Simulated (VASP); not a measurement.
# Si (P1) in VASP: notebook

The runs below take Si through single point, with PBE.

All numbers are computed with VASP 6.6.1; they aren't measurements. Logs are shortened: lines on timing, memory, paths and dates and some standing lists are left out, and cuts for length are marked.

## Step 1: The cell of the first run

The typed cell holds 16 atoms: a = 7.937 Å, b = 7.937 Å, c = 7.937 Å, α = 60.00°, β = 60.00°, γ = 60.00°.

## Step 2: Single point, PBE

INCAR reads:

```
ALGO = Normal
EDIFF = 1E-7
ENCUT = 520
GGA = PE
ISIF = 2
ISMEAR = -1
LASPH = True
LCHARG = False
LREAL = Auto
LWAVE = False
NBANDS = 46
NELM = 100
PREC = Accurate
SIGMA = 0.36
```

KPOINTS reads:

```
k-points
0
Gamma
  2 2 2
```

POSCAR reads:

```
Si
1.0
    0.0000000000      5.6125070000      5.6125070000
    5.6125070000      0.0000000000      5.6125070000
    5.6125070000      5.6125070000      0.0000000000
Si
16
Direct
   -0.0598841124      0.0282583166      0.0368640966
    0.1666456719      0.1021825006      0.0953406383
    0.1146279194     -0.1009620122      0.4800795794
    0.0798217267      0.1058706920      0.6292197052
    0.1180488505      0.5371307332     -0.1642848731
    0.1220221195      0.6722931481      0.0439108584
    0.0643740845      0.4697900600      0.4150195269
    0.3190463727      0.3161243273      0.6088633832
    0.5346273956     -0.0429219955     -0.1636167224
    0.6253889750      0.3668414133     -0.0907081274
    0.6283199290      0.0924809537      0.2755364047
    0.7750814387      0.1206858183      0.5133980234
    0.7629121888      0.5236608168     -0.0247750248
    0.7088543498      0.7276516537      0.1670643796
    0.6700748881      0.4487121352      0.5572910644
    0.4316252969      0.7954555781      0.5987342198
```

Potentials or basis: VASP PAW PBE potentials, release 64 (Si).

On the command line:

```console
$ cat potpaw_PBE.64/Si/POTCAR > POTCAR
$ mpirun -np 1 vasp_std > vasp.out
```

OUTCAR:

```text
EDIFF = 1E-7
   ENCUT = 520
   GGA = PE
   ISIF = 2
   ISMEAR = -1
   LASPH = True
   LREAL = Auto
   NELM = 100
   PREC = Accurate

 ion  position               nearest neighbor table
   1  0.940  0.028  0.037-  11 2.23   6 2.43   2 2.44   4 2.68  10 2.75
   2  0.167  0.102  0.095-   1 2.44   3 2.56   9 2.66   5 2.94
   3  0.115  0.899  0.480-   4 2.31  12 2.33   2 2.56  16 2.72   5 2.85
   4  0.080  0.106  0.629-   3 2.31   7 2.49  16 2.64   1 2.68  12 2.92   8 3.00  15 3.12
   5  0.118  0.537  0.836-   6 2.40  13 2.50   8 2.52   3 2.85   2 2.94
   6  0.122  0.672  0.044-   5 2.40   1 2.43   7 2.47  14 2.77  16 3.12
   7  0.064  0.470  0.415-   6 2.47   4 2.49   8 2.59  15 2.81
   8  0.319  0.316  0.609-   5 2.52   7 2.59   9 2.72  12 2.98   4 3.00
   9  0.535  0.957  0.836-  12 2.48   2 2.66   8 2.72  13 2.88  14 2.91
  10  0.625  0.367  0.909-  13 2.37  15 2.40  11 2.62   1 2.75
  11  0.628  0.092  0.276-   1 2.23  10 2.62  12 2.80  16 2.86  14 3.10
  12  0.775  0.121  0.513-   3 2.33  15 2.46   9 2.48  11 2.80   4 2.92   8 2.98
  13  0.763  0.524  0.975-  10 2.37  14 2.50   5 2.50   9 2.88
  14  0.709  0.728  0.167-  13 2.50  15 2.73   6 2.77   9 2.91  11 3.10
  15  0.670  0.449  0.557-  10 2.40  12 2.46  16 2.52  14 2.73   7 2.81   4 3.12
  16  0.432  0.795  0.599-  15 2.52   4 2.64   3 2.72  11 2.86   6 3.12

  LATTYP: Found a face centered cubic cell.
 ALAT       =    11.2250140000

  Lattice vectors:

 A1 = (   0.0000000000,   5.6125070000,   5.6125070000)
 A2 = (   5.6125070000,   0.0000000000,   5.6125070000)
 A3 = (   5.6125070000,   5.6125070000,   0.0000000000)

Analysis of symmetry for initial positions (statically):
=====================================================================
 Subroutine PRICEL returns:
 Original cell was already a primitive cell.

 Routine SETGRP: Setting up the symmetry group for a
 face centered cubic supercell.

 Subroutine GETGRP returns: Found  1 space group operations
 (whereof  1 operations were pure point group operations)
 out of a pool of 48 trial point group operations.

The static configuration has the point symmetry C_1 .

Analysis of symmetry for dynamics (positions and initial velocities):
=====================================================================
 Subroutine PRICEL returns:
 Original cell was already a primitive cell.

 Routine SETGRP: Setting up the symmetry group for a
 face centered cubic supercell.

 Subroutine GETGRP returns: Found  1 space group operations
 (whereof  1 operations were pure point group operations)
 out of a pool of 48 trial point group operations.

The dynamic configuration has the point symmetry C_1 .

 Subroutine INISYM returns: Found  1 space group operations
 (whereof  1 operations are pure point group operations),
 and found     1 'primitive' translations

----------------------------------------------------------------------------------------

                                     Primitive cell

  volume of cell :     353.5906

  direct lattice vectors                    reciprocal lattice vectors
     0.000000000  5.612507000  5.612507000    -0.089086749  0.089086749  0.089086749
     5.612507000  0.000000000  5.612507000     0.089086749 -0.089086749  0.089086749
     5.612507000  5.612507000  0.000000000     0.089086749  0.089086749 -0.089086749

  length of vectors
     7.937283518  7.937283518  7.937283518     0.154302775  0.154302775  0.154302775

  position of ions in fractional coordinates (direct lattice)
     0.940115888  0.028258317  0.036864097
     0.166645672  0.102182501  0.095340638
     0.114627919  0.899037988  0.480079579
     0.079821727  0.105870692  0.629219705
     0.118048851  0.537130733  0.835715127
     0.122022120  0.672293148  0.043910858
[... 8 lines left out ...]
     0.670074888  0.448712135  0.557291064
     0.431625297  0.795455578  0.598734220

  ion indices of the primitive-cell ions
   primitive index   ion index
                 1           1
                 2           2
                 3           3
                 4           4
                 5           5
                 6           6
[... 8 lines left out ...]
                15          15
                16          16

----------------------------------------------------------------------------------------

 KPOINTS: k-points

Automatic generation of k-mesh.
 Grid dimensions read from file:
 generate k-points for:    2    2    2

 Generating k-lattice:

  Cartesian coordinates                     Fractional coordinates (reciprocal lattice)
    -0.044543374  0.044543374  0.044543374     0.500000000  0.000000000  0.000000000
     0.044543374 -0.044543374  0.044543374     0.000000000  0.500000000  0.000000000
     0.044543374  0.044543374 -0.044543374     0.000000000  0.000000000  0.500000000

  Length of vectors
     0.077151387  0.077151387  0.077151387

  Shift w.r.t. Gamma in fractional coordinates (k-lattice)
     0.000000000  0.000000000  0.000000000

 Subroutine IBZKPT returns following result:
 ===========================================

 Found      8 irreducible k-points:

 Following reciprocal coordinates:
            Coordinates               Weight
  0.000000  0.000000  0.000000      1.000000
  0.500000  0.000000  0.000000      1.000000
  0.000000  0.500000  0.000000      1.000000
  0.000000  0.000000  0.500000      1.000000
  0.500000  0.500000  0.500000      1.000000
  0.500000  0.500000  0.000000      1.000000
  0.000000  0.500000  0.500000      1.000000
  0.500000  0.000000  0.500000      1.000000
   k-points           NKPTS =      8   k-points in BZ     NKDIM =      8   number of bands    NBANDS=     46
   number of dos      NEDOS =    301   number of ions     NIONS =     16
   total plane-waves  NPLWV = 216000
   dimension x,y,z NGX =    60 NGY =   60 NGZ =   60
   dimension x,y,z NGXF=   120 NGYF=  120 NGZF=  120
   ions per type =              16
   NGX,Y,Z   is equivalent  to a cutoff of  12.57, 12.57, 12.57 a.u.
   NGXF,Y,Z  is equivalent  to a cutoff of  25.13, 25.13, 25.13 a.u.
 SYSTEM =  unknown system
   PREC   = accura    normal or accurate (medium, high low for compatibility)
   ISTART =      0    job   : 0-new  1-cont  2-samecut
   ICHARG =      2    charge: 1-file 2-atom 10-const
   ISPIN  =      1    spin polarized calculation?
   LNONCOLLINEAR =      F non collinear calculations
   LSORBIT =      F    spin-orbit coupling
   LASPH  =      T    aspherical Exc in radial PAW
   ENCUT  =  520.0 eV  38.22 Ry    6.18 a.u.  14.76 14.76 14.76*2*pi/ulx,y,z
   NELM   =    100;   NELMIN=  2; NELMDL= -5     # of ELM steps
   EDIFF  = 0.1E-06   stopping-criterion for ELM
   LREAL  =      T    real-space projection
   EDIFFG = 0.1E-05   stopping-criterion for IOM
   NSW    =      0    number of steps for IOM
   IBRION =     -1    ionic relax: 0-MD 1-quasi-New 2-CG
   NFREE  =      0    steps in history (QN), initial steepest desc. (CG)
   ISIF   =      2    stress and relaxation
   ISYM   =      2    0-nonsym 1-usesym 2-fastsym
   POTIM  = 0.5000    time-step for ionic-motion
   TEBEG  =    0.0;   TEEND  =   0.0 temperature during run
   PSTRESS=    0.0 pullay stress
   NELECT =      64.0000    total number of electrons
   NUPDOWN=      -1.0000    fix difference up-down
   EMIN   =  10.00;   EMAX   =-10.00  energy-range for DOS
   EFERMI =   0.00;   METHOD = LEGACY
   ISMEAR =    -1;   SIGMA  =   0.36  broadening in eV -4-tet -1-fermi 0-gaus
   EFERMI_NEDOS =   21; number of points for ismear=-14 and -15
   IALGO  =     38    algorithm
   IMIX   =      4    mixing-type and parameters
     AMIX     =   0.40;   BMIX     =  1.00
     AMIX_MAG =   1.60;   BMIX_MAG =  1.00
  volume/ion in A,a.u.               =      22.10       149.13
  Fermi-wavevector in a.u.,A,eV,Ry     =   0.926050  1.749981 11.667938  0.857569
  Thomas-Fermi vector in A             =   2.051971
   LORBIT       =      0    0 simple, 1 ext, 2 COOP (PROOUT), +10 PAW based schemes
   GGA     = PE    functional components
   LHFCALC =     F    Hartree Fock is set to
   AEXX    =    0.0000 exact exchange contribution
   IVDW    =     0    specifies the selected vdW correction
   LEPSILON=     F    determine dielectric tensor
   LRPA    =     F    only Hartree local field effects (RPA)
 non-spin polarized calculation
  energy-cutoff  :      520.00
  volume of cell :      353.59
 maximum number of plane-waves:      9558
 NGX is ok and might be reduce to    60
   NGX = 29   NGY = 29   NGZ = 29

 number of electron      64.0000000 magnetization

 Free energy of the ion-electron system (eV)
  ---------------------------------------------------
  ext. energy  EPLUGINS =         0.00000000
  ---------------------------------------------------
  free energy    TOTEN  =       -76.94179340 eV

  energy without entropy =      -73.46928901  energy(sigma->0) =      -75.20554121

 E-fermi :   5.0262     XC(G=0):  -9.2108

 val. band max:        5.0249518938   @ k =   0.5000   0.0000   0.0000
 cond. band min:       5.0481278615   @ k =   0.5000   0.0000   0.0000
 fundamental gap:      0.0231759677
 Fermi energy:         5.0262348725

 k-point     1 :       0.0000    0.0000    0.0000
  band No.  band energies     occupation
      1      -6.6685      2.00000
      2      -4.7824      2.00000
      3      -4.2675      2.00000
      4      -4.1495      2.00000
      5      -4.0117      2.00000
      6      -3.5267      2.00000
[... 36 lines left out ...]
     43       7.0551      0.00711
     44       7.2696      0.00392

 k-point     2 :       0.5000    0.0000    0.0000
  band No.  band energies     occupation
      1      -6.2286      2.00000
      2      -5.5139      2.00000
      3      -4.8193      2.00000
      4      -4.2686      2.00000
      5      -4.1207      2.00000
      6      -3.7086      2.00000
[... 36 lines left out ...]
     43       7.6271      0.00146
     44       7.8034      0.00089

 k-point     3 :       0.0000    0.5000    0.0000
  band No.  band energies     occupation
      1      -6.1519      2.00000
      2      -5.6843      2.00000
      3      -4.8513      2.00000
      4      -4.1278      2.00000
      5      -4.0710      2.00000
      6      -3.5880      2.00000
[... 36 lines left out ...]
     43       7.9508      0.00059
     44       8.0656      0.00043

 k-point     4 :       0.0000    0.0000    0.5000
  band No.  band energies     occupation
      1      -6.1301      2.00000
      2      -5.7939      2.00000
      3      -4.5508      2.00000
      4      -4.2897      2.00000
      5      -3.7724      2.00000
      6      -3.7617      2.00000
[... 36 lines left out ...]
     43       7.7124      0.00115
     44       7.9180      0.00065

 k-point     5 :       0.5000    0.5000    0.5000
  band No.  band energies     occupation
      1      -6.1284      2.00000
      2      -5.7670      2.00000
      3      -4.7080      2.00000
      4      -4.3354      2.00000
      5      -3.7702      2.00000
      6      -3.6476      2.00000
[... 36 lines left out ...]
     43       7.6424      0.00140
     44       8.1120      0.00038

 k-point     6 :       0.5000    0.5000    0.0000
  band No.  band energies     occupation
      1      -6.0565      2.00000
      2      -5.3772      2.00000
      3      -5.1352      2.00000
      4      -4.6959      2.00000
      5      -4.2956      2.00000
      6      -3.7726      2.00000
[... 36 lines left out ...]
     43       8.0126      0.00050
     44       8.2559      0.00025

 k-point     7 :       0.0000    0.5000    0.5000
  band No.  band energies     occupation
      1      -5.8713      2.00000
      2      -5.6793      2.00000
      3      -5.0604      2.00000
      4      -4.6744      2.00000
      5      -4.4230      2.00000
      6      -3.7115      2.00000
[... 36 lines left out ...]
     43       7.8591      0.00076
     44       8.0712      0.00042

 k-point     8 :       0.5000    0.0000    0.5000
  band No.  band energies     occupation
      1      -5.9200      2.00000
      2      -5.6333      2.00000
      3      -5.1543      2.00000
      4      -4.6685      2.00000
      5      -4.0843      2.00000
      6      -3.8553      2.00000
[... 36 lines left out ...]
     43       7.8591      0.00076
     44       8.0455      0.00046
 [bands above 44 left out]

------------------------ aborting loop because EDIFF is reached ----------------------------------------

  FORCE on cell =-STRESS in cart. coord.  units (eV):
  Direction    XX          YY          ZZ          XY          YZ          ZX
  --------------------------------------------------------------------------------------
  -------------------------------------------------------------------------------------
  Total      -10.1495676    -18.8061021    -14.5636914     -1.8612144      2.6534868      0.3341759
  in kB      -45.9893678    -85.2135561    -65.9904924     -8.4334701     12.0233871      1.5142063
  external PRESSURE =     -65.7311388 kB  Pullay stress =       0.0000000 kB

 VOLUME and BASIS-vectors are now :
 -----------------------------------------------------------------------------
  energy-cutoff  :      520.00
  volume of cell :      353.59
      direct lattice vectors                 reciprocal lattice vectors
     0.000000000  5.612507000  5.612507000    -0.089086749  0.089086749  0.089086749
     5.612507000  0.000000000  5.612507000     0.089086749 -0.089086749  0.089086749
     5.612507000  5.612507000  0.000000000     0.089086749  0.089086749 -0.089086749

 POSITION                                       TOTAL-FORCE (eV/Angst)
 -----------------------------------------------------------------------------------
      0.36550      5.48331      5.43501        -1.732017      0.155219      1.511211
      1.10860      1.47040      1.50880        -0.532138     -0.110269      0.438702
      7.74031      3.33780      5.68921        -1.157291      0.508500     -0.010570
      4.12570      3.97950      1.04220         1.207579      0.444218      0.609095
      7.70511      5.35301      3.67720        -0.509063     -0.554921     -0.582521
      4.01970      0.93130      4.45810        -0.078199     -0.025275     -0.387584
[... 8 lines left out ...]
      5.64620      6.88860      6.27920        -0.439551     -0.102885      0.741945
      7.82490      5.78290      6.88700         0.451999     -0.519072      0.409388
 -----------------------------------------------------------------------------------
    total drift:                               -0.001838     -0.002856     -0.004279

  FREE ENERGIE OF THE ION-ELECTRON SYSTEM (eV)
  ---------------------------------------------------
  free  energy   TOTEN  =       -76.9417934029 eV

  energy  without entropy=      -73.4692890139  energy(sigma->0) =      -75.20554121
```

It took 4.1 min on 1 thread of Intel Xeon Platinum 8259CL at 2.50GHz (Skylake/Cascade Lake), shared host; peak memory 0.47 GiB.

Results:

| Property | Result |
| --- | --- |
| Free energy | -76.9418 eV |
| Pressure | -6.6 GPa |
| Largest force | 2.304 eV/Å |
| Band gap on the k mesh | zero (band 32 reaches 5.11 eV, above the bottom of band 33 at 4.84 eV) |

Forces in eV/Å, atoms in the order of the input:
```
Si  -1.732  0.155  1.511
Si  -0.532 -0.110  0.439
Si  -1.157  0.508 -0.011
Si   1.208  0.444  0.609
Si  -0.509 -0.555 -0.583
Si  -0.078 -0.025 -0.388
Si   0.036  0.286 -0.633
Si  -0.014 -0.031 -0.213
Si   0.101 -0.008 -0.498
Si   0.347  0.684 -0.371
Si   1.446 -0.134 -1.082
Si   0.606 -0.856 -0.741
Si   0.451 -0.004  0.782
Si  -0.183  0.266  0.026
Si  -0.440 -0.103  0.742
Si   0.452 -0.519  0.409
```

Stress tensor (GPa, compression positive):
```
-4.60 -0.84  0.15
-0.84 -8.52  1.20
 0.15  1.20 -6.60
```

Levels at points of the mesh, in eV from the Fermi level:
| k point | band 29 | band 30 | band 31 | band 32 | band 33 | band 34 | band 35 | band 36 |
| --- | --- | --- | --- | --- | --- | --- | --- | --- |
| (0.00, 0.00, 0.00) | -0.48 | -0.29 | -0.24 | 0.03 | 0.16 | 0.23 | 0.45 | 0.64 |
| (0.50, 0.00, 0.00) | -0.87 | -0.56 | -0.21 | 0.00 | 0.02 | 0.35 | 0.87 | 1.04 |
| (0.00, 0.50, 0.00) | -0.88 | -0.79 | -0.60 | -0.47 | -0.19 | 0.41 | 0.66 | 0.86 |
| (0.00, 0.00, 0.50) | -1.01 | -0.72 | -0.64 | -0.18 | 0.02 | 0.35 | 0.74 | 1.10 |
| (0.50, 0.50, 0.50) | -1.04 | -0.89 | -0.54 | -0.09 | 0.13 | 0.40 | 0.66 | 0.73 |
| (0.50, 0.50, 0.00) | -0.72 | -0.59 | -0.16 | 0.08 | 0.13 | 0.30 | 0.35 | 0.60 |
| (0.00, 0.50, 0.50) | -0.72 | -0.50 | -0.26 | 0.00 | 0.17 | 0.18 | 0.64 | 1.01 |
| (0.50, 0.00, 0.50) | -0.96 | -0.87 | -0.32 | -0.11 | 0.07 | 0.53 | 0.88 | 1.00 |

Caveat: the k points lie up to 0.48 Å⁻¹ apart; forces of over 1 eV/Å act on the atoms, so gaps and moduli don't describe the material at rest.

## Step 3: Single point, PBE

INCAR reads:

```
SYSTEM = Si
ALGO = Normal ; EDIFF = 1E-7
ENCUT = 520 ; GGA = PE
ISIF = 2 ; ISMEAR = -1
LASPH = .True. ; LCHARG = .True.
LELF = .True. ; LREAL = Auto
LVHAR = .True. ; LWAVE = .False.
NBANDS = 46 ; NELM = 100
PREC = Accurate ; SIGMA = 0.36
```

KPOINTS reads:

```
k-points
0
Gamma
  2 2 2
  0 0 0
```

POSCAR reads:

```
Si
1.0
    0.0000000000      5.6125070000      5.6125070000
    5.6125070000      0.0000000000      5.6125070000
    5.6125070000      5.6125070000      0.0000000000
Si
16
Direct
   -0.0145835007      0.0231892807      0.0109131267
    0.1843204828      0.1293539589      0.0799999002
    0.1490243130     -0.1289976119      0.4903512815
    0.0797148226      0.1206234576      0.6465559865
    0.1035455279      0.5844179793     -0.2031088781
    0.1703071373      0.6592864828      0.0171491991
    0.0897281732      0.4568368467      0.4204003665
    0.2859862803      0.3056031823      0.6533978488
    0.5740839165     -0.1059330527     -0.1823160310
    0.6125248485      0.3860485163     -0.0797504573
    0.6159012363      0.0879553469      0.2837502029
    0.7712685258      0.1310020638      0.5314291813
    0.7859945654      0.5516607819     -0.0473941502
    0.7109478884      0.7640614079      0.1761423193
    0.7029122636      0.4742265800      0.5128545942
    0.4152511525      0.7800079358      0.6146629305
```

Potentials or basis: VASP PAW PBE potentials, release 64 (Si).

On the command line:

```console
$ cat potpaw_PBE.64/Si/POTCAR > POTCAR
$ mpirun -np 1 vasp_std > vasp.out
```

Run time: 4.2 min. Hardware: 1 thread of Intel Xeon Platinum 8259CL at 2.50GHz (Skylake/Cascade Lake), shared host; peak memory 0.47 GiB.

It converged, with:

- Free energy: -77.1912 eV
- Pressure: -6.6 GPa
- Largest force: 1.241 eV/Å
- Band gap on the k mesh: zero (band 32 reaches 5.01 eV, above the bottom of band 33 at 4.75 eV)

Forces on the atoms (eV/Å):
```
Si   0.124  0.194 -0.272
Si  -0.829  0.049 -0.275
Si   0.374 -1.028  0.586
Si  -0.398 -0.151 -0.226
Si  -0.312  0.575  0.274
Si  -0.126  0.246 -0.136
Si  -0.085 -0.535 -0.101
Si  -0.177  0.265 -0.095
Si   0.739 -0.677  0.300
Si   0.308  0.303  0.059
Si  -0.436  0.091  0.226
Si  -0.315 -0.059 -0.609
Si   0.501 -0.513 -0.977
Si  -0.181  0.174  0.123
Si   0.261  0.708  0.387
Si   0.552  0.357  0.734
```

Stress tensor (GPa, compression positive):
```
-7.43 -1.28  0.08
-1.28 -6.64  0.06
 0.08  0.06 -5.69
```

Levels at points of the mesh, in eV from the Fermi level:
| k point | band 30 | band 31 | band 32 | band 33 | band 34 | band 35 |
| --- | --- | --- | --- | --- | --- | --- |
| (0.00, 0.00, 0.00) | -0.50 | -0.36 | 0.00 | 0.25 | 0.37 | 0.55 |
| (0.50, 0.00, 0.00) | -0.75 | -0.26 | -0.03 | 0.31 | 0.54 | 1.02 |
| (0.00, 0.50, 0.00) | -0.63 | -0.33 | -0.26 | 0.09 | 0.44 | 0.86 |
| (0.00, 0.00, 0.50) | -0.69 | -0.44 | -0.20 | -0.06 | 0.29 | 0.72 |
| (0.50, 0.50, 0.50) | -0.77 | -0.67 | -0.32 | -0.27 | 0.33 | 0.39 |
| (0.50, 0.50, 0.00) | -0.60 | -0.52 | -0.30 | 0.38 | 0.42 | 0.47 |
| (0.00, 0.50, 0.50) | -0.56 | -0.40 | -0.20 | 0.03 | 0.11 | 0.57 |
| (0.50, 0.00, 0.50) | -0.58 | -0.25 | -0.03 | 0.17 | 0.48 | 0.70 |

Caveat: the k points lie up to 0.48 Å⁻¹ apart; forces of over 1 eV/Å act on the atoms, so gaps and moduli don't describe the material at rest.
